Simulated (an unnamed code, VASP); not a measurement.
# KI: VASP beside the unnamed code

Aim: how closely do two programs agree when they are given the same cell, functional and k mesh? The cell is taken from a series of runs on this material, whose earlier steps may have relaxed, scaled, displaced or heated it; both programs get it as it stands.

Calculated with the unnamed code; plane waves, with VASP 6.6.1 beside it; PBE.

### 1. Set-up

Symmetry: Fm-3m, No. 225, cubic system. The conventional cell has a = 7.066 Å, b = 7.066 Å, c = 7.066 Å, α = 90.00°, β = 90.00°, γ = 90.00°. Nearest to K lie 6 I at 3.53 Å. Nearest to I lie 6 K at 3.53 Å. Farther neighbours and most contacts between anions are not listed.

### 2. The unnamed code: zone-centre phonons, PBE

The unnamed code runs on its PAW soft_1 files.

Second derivatives magnify differences that forces hide, and they need a tight electronic threshold.

input.yaml reads:

```yaml
crystal:
  lattice:
    - [0.0, 3.532775, 3.532775]
    - [3.532775, 0.0, 3.532775]
    - [3.532775, 3.532775, 0.0]
  atoms:
    - { symbol: K, position: [0.0, 0.0, 0.0] }
    - { symbol: I, position: [0.5, 0.5, 0.5] }
kpoints:
  mp_grid: { grid: [8, 8, 8] }
hamiltonian:
  xc: pbe
  pseudopotentials: { kind: paw, paw: { folder: soft_1 } }
scf:
  occupations: { method: fixed }
output:
  eigenvalues: true
phonons:
  method: dfpt
  dielectric: true
  rigid_motions: translations
```

Run with:

```
dft run input.yaml --threads 4 --pin off --max-ram 7168MiB --backend cpu --events-out ev --progress --plain --runs-dir out
```

Numbers of over 12 decimals in the logs are rounded to 6 here.

Log:

```text
Engine: dft, x86_64-unknown-linux-gnu
Pseudopotentials: kind: paw
Pseudopotential: K, paw, valence charge 9, recommended cutoff 420 eV (normal), soft_1/K.paw
Pseudopotential: I, paw, valence charge 17, recommended cutoff 420 eV (normal), soft_1/I.paw
Functional definition: PBE
  parameter kappa = 0.804
  parameter beta = 0.066725
  exchange = pbe_x(kappa = kappa, mu = beta*pi^2/3)
  correlation = pbe_c(beta = beta)
Crystal: 2 atoms, lattice volume = 88.182 Å³
Basis set: ecut = 420 eV, 1759 PW (Γ), exchange–correlation on 72×72×72 points (8 copies of the dense FFT grid, shifted against one another)
Bands: 17, of which v1, the nominal top of the filled ones, is band 13 counted from 1 (12 counted from 0)
Symmetry: 48 space group operations
k-points: 59 of 512 (irreducible under 8 space group operations, time reversal used)
Non-local potential: K, projectors of the file, l = 0: 3, l = 1: 2, l = 2: 2
Non-local potential: I, projectors of the file, l = 0: 2, l = 1: 2, l = 2: 2, l = 3: 1
PAW form: soft (Blöchl's): semilocal exchange-correlation on the pseudo side does not see the compensation charge
PAW one-centre angular grid: K, 110 points (default); XC on 64 Gauss nodes
PAW one-centre angular grid: I, 590 points (default); XC on 64 Gauss nodes
Initial density: superposition of atomic densities (chi_scale 0.1, normalization cell, long waves kept (reshape's long-wave potential 0.00 eV rms))
Initial wavefunctions: pseudopotential atomic-orbital guess
Functional: x = pbe(κ = 0.804, μ = 0.219515), c = pbe(β = 0.066725)
SCF iter   1: F=—  HF=-9055.051535 eV  |F-HF|=—  |Δ(HF+E_count)|=         —  Δρ=4.17e-2  dr2=2.93e0  ethr=3.10e-3  ⟨swp⟩=4.9  Hψ=4779  notcnv=0  defer=95
preconditioner: auto → none  [insulator: Δε(μ)=2.608 eV  Ē_g=8.389 eV  n_scr=14 (ndim 8)  ℏωp=11.2 eV  f_vac=0.023  ε∞_Penn≈2.8]
SCF iter   2: F=—  HF=-9053.789301 eV  |F-HF|=—  |Δ(HF+E_count)|=    1.26e0  Δρ=9.28e-3  dr2=1.08e-1  ethr=3.10e-3  ⟨swp⟩=4.3  Hψ=2940  notcnv=0  defer=101
SCF iter   3: F=—  HF=-9053.785491 eV  |F-HF|=—  |Δ(HF+E_count)|=   3.81e-3  Δρ=4.64e-3  dr2=1.75e-2  ethr=4.16e-4  ⟨swp⟩=3.2  Hψ=1681  notcnv=0  defer=116
SCF iter   4: F=—  HF=-9053.796179 eV  |F-HF|=—  |Δ(HF+E_count)|=   1.07e-2  Δρ=7.95e-4  dr2=6.51e-4  ethr=6.73e-5  ⟨swp⟩=2.6  Hψ=1430  notcnv=0  defer=116
SCF iter   5: F=—  HF=-9053.796788 eV  |F-HF|=—  |Δ(HF+E_count)|=   6.08e-4  Δρ=1.55e-4  dr2=1.57e-5  ethr=2.51e-6  ⟨swp⟩=2.3  Hψ=1577  notcnv=0  defer=116
SCF iter   6: F=—  HF=-9053.796789 eV  |F-HF|=—  |Δ(HF+E_count)|=   8.64e-7  Δρ=4.76e-5  dr2=1.86e-6  ethr=6.05e-8  ⟨swp⟩=2.0  Hψ=1878  notcnv=0  defer=116
SCF iter   7: F=—  HF=-9053.796791 eV  |F-HF|=—  |Δ(HF+E_count)|=   2.08e-6  Δρ=9.39e-6  dr2=7.25e-8  ethr=7.16e-9  ⟨swp⟩=2.0  Hψ=1770  notcnv=0  defer=109
SCF iter   8: F=—  HF=-9053.796791 eV  |F-HF|=—  |Δ(HF+E_count)|=   3.52e-8  Δρ=6.42e-7  dr2=1.90e-10  ethr=2.79e-10  ⟨swp⟩=2.0  Hψ=1659  notcnv=0  defer=109
SCF iter   9: F=-9053.796791 eV  HF=-9053.796791 eV  |F-HF|=5.46e-12  |Δ(HF+E_count)|=  1.35e-10  Δρ=1.61e-7  dr2=2.06e-11  ethr=1.00e-12  ⟨swp⟩=12.1  Hψ=7859  notcnv=0
SCF 1 converged in 9 iterations: F = -9053.796791 eV  dr2 = 2.06e-11
  greatest PAW one-centre occupation: 0.999 electrons in one spin orbital (limit 2), on the I atom at site 1 (counted from 0), in its partial waves of l = 2
DFPT response loops at Γ: preconditioner auto → none (the input reference at scf.mixing.eps_inf says where Resta's filter doesn't serve); β = 0.50; Broyden in place of MSR1
SCF converged after 9 iterations
Free energy (F): -9053.796791 eV
Harris-Foulkes:  -9053.796791 eV  (|F-HF|=5.46e-12)
Internal energy: -9053.796791 eV  (E = F + TS)
E sigma→0 (E₀):  -9053.796791 eV
Fermi energy:    2.304645 eV
--- Per-component energies (eV) ---
  E_band       = -520.563039
  E_kinetic    = 414.262681
  E_local      = -3009.204674  (includes V_loc(G=0)·N_el)
  E_nonlocal   = 129.140304
  E_hartree    = 1291.176727
  E_xc         = -243.573684
  E_vxc        = -276.732237  (∫ρ·V_xc dr)
  E_paw        = -5567.163275  (= ΣΔE_a)
  E_vpaw       = -360.380309  (= ΣTr[D̂ρ^β])
  E_aug_tail   = -0.002512  (compensation charges beyond the density's cutoff)
  E_ewald      = -2068.432357
  E_smearing   = -0.000000  (= −TS)
  E_closure    = -0.000000  (closes the sum)
  Σ components = -9053.796791   (vs F -9053.796791, Δ=0.00e0)
--- Band table (eV; the first three rows and the last of 59) ---
  k-point 0: bands = [... 9 lower, -8.1980, 2.3046, 2.3046, 2.3046, 6.2713, 8.8122, 8.8122, 8.8122]
  k-point 1: bands = [... 9 lower, -8.1552, 2.0483, 2.2511, 2.2511, 6.6530, 8.7392, 8.9804, 8.9804]
  k-point 2: bands = [... 9 lower, -8.0555, 1.5463, 2.1286, 2.1286, 7.3665, 8.8846, 9.4206, 9.4206]
  k-point 58: bands = [... 9 lower, -7.9966, 1.5789, 1.5789, 1.7062, 8.7767, 8.7767, 8.9518, 10.4927]
--- Phonons (Γ-DFPT): 2 representative perturbations + reference, on 59 of 512 k-points (Σ response iterations 6) ---
  k mesh reduced under 8 symmetry operations, with k and −k counted as one. Each operation leaves every solved perturbation unchanged. A smaller set is not considered because the run solves the response to a homogeneous field
  ASR residual: 2.674e-4 → 0.000e0 eV/Å²; symmetrization residual: 8.744e-6 eV/Å²
  ASR residual per site (eV/Å²): 2.67e-4 2.92e-5
  Γ frequencies (cm⁻¹): 0.00 0.00 0.00 99.13 99.13 99.13
  ε∞ (high-frequency dielectric tensor):
        2.873194    -0.000000    -0.000000
        0.000000     2.873194    -0.000000
        0.000000     0.000000     2.873194
  ε⁰ (static dielectric tensor: ions relaxed, cell fixed):
        5.349352     0.000000    -0.000000
        0.000000     5.349352    -0.000000
        0.000000    -0.000000     5.349352
  ε⁰ − ε∞ (ionic part):
        2.476158     0.000000    -0.000000
        0.000000     2.476158    -0.000000
       -0.000000    -0.000000     2.476158
  softest optical mode at Γ: 99.13 cm⁻¹; the repairs (sum rule, projections) moved no ω² at Γ by more than (1.49 cm⁻¹)²
  Born effective charges Z* (e; rows j = field, columns β = displacement):
    site 0:
         1.14163    0.00000    0.00000
        -0.00000    1.14163    0.00000
         0.00000   -0.00000    1.14163
    site 1:
        -1.14163   -0.00000    0.00000
         0.00000   -1.14163   -0.00000
         0.00000    0.00000   -1.14163
  Z* charge neutrality: 4.004e-5 e pre-enforcement
  k-mesh period / interband length: 40.0 Å / 1.65 Å = 24.15 at k = (0.0000, 0.0000, 0.0000), direct gap 3.967 eV — 14 or more, which is no proof of convergence
  optical modes at Γ without the LO–TO term, one row a degenerate level:
      ω (cm⁻¹)  modes    IR ((D/Å)²/amu)
         99.13      3             3.0180
  optical modes at Γ + LO–TO along q̂ = [1.0000, 0.0000, 0.0000]:
      ω (cm⁻¹)  modes    IR ((D/Å)²/amu)
         99.13      2             2.0120
        135.26      1             1.0060
  optical modes at Γ + LO–TO along q̂ = [0.0000, 1.0000, 0.0000]:
      ω (cm⁻¹)  modes    IR ((D/Å)²/amu)
         99.13      2             2.0120
        135.26      1             1.0060
  optical modes at Γ + LO–TO along q̂ = [0.0000, 0.0000, 1.0000]:
      ω (cm⁻¹)  modes    IR ((D/Å)²/amu)
         99.13      2             2.0120
        135.26      1             1.0060
```

The job ended after 53 s (4 threads of Intel Xeon at 2.50GHz (Skylake/Cascade Lake), shared host; peak memory 0.68 GiB).

Reading the cycles: dr2 is the Hartree energy of the density residual (eV), the measure of convergence; HF is the Harris–Foulkes estimate of the energy, which meets the free energy F at convergence.

(Continued in part 2 of 2.)

[Lines on the potential files, build, host, timing and source positions are cut from VASP's logs without a mark.]

[Logs are printed without paths, hosts, clocks, repeated set-up lines and the standing remarks that a program may print on its own settings, such as how far it seeks lower states.]

[Hosts, paths, dates, database ids (printed as entryN), source tags and the programs' standing remarks are cut or masked in the printed files.]

[VASP runs that did not converge can be left out without a line of their own.]
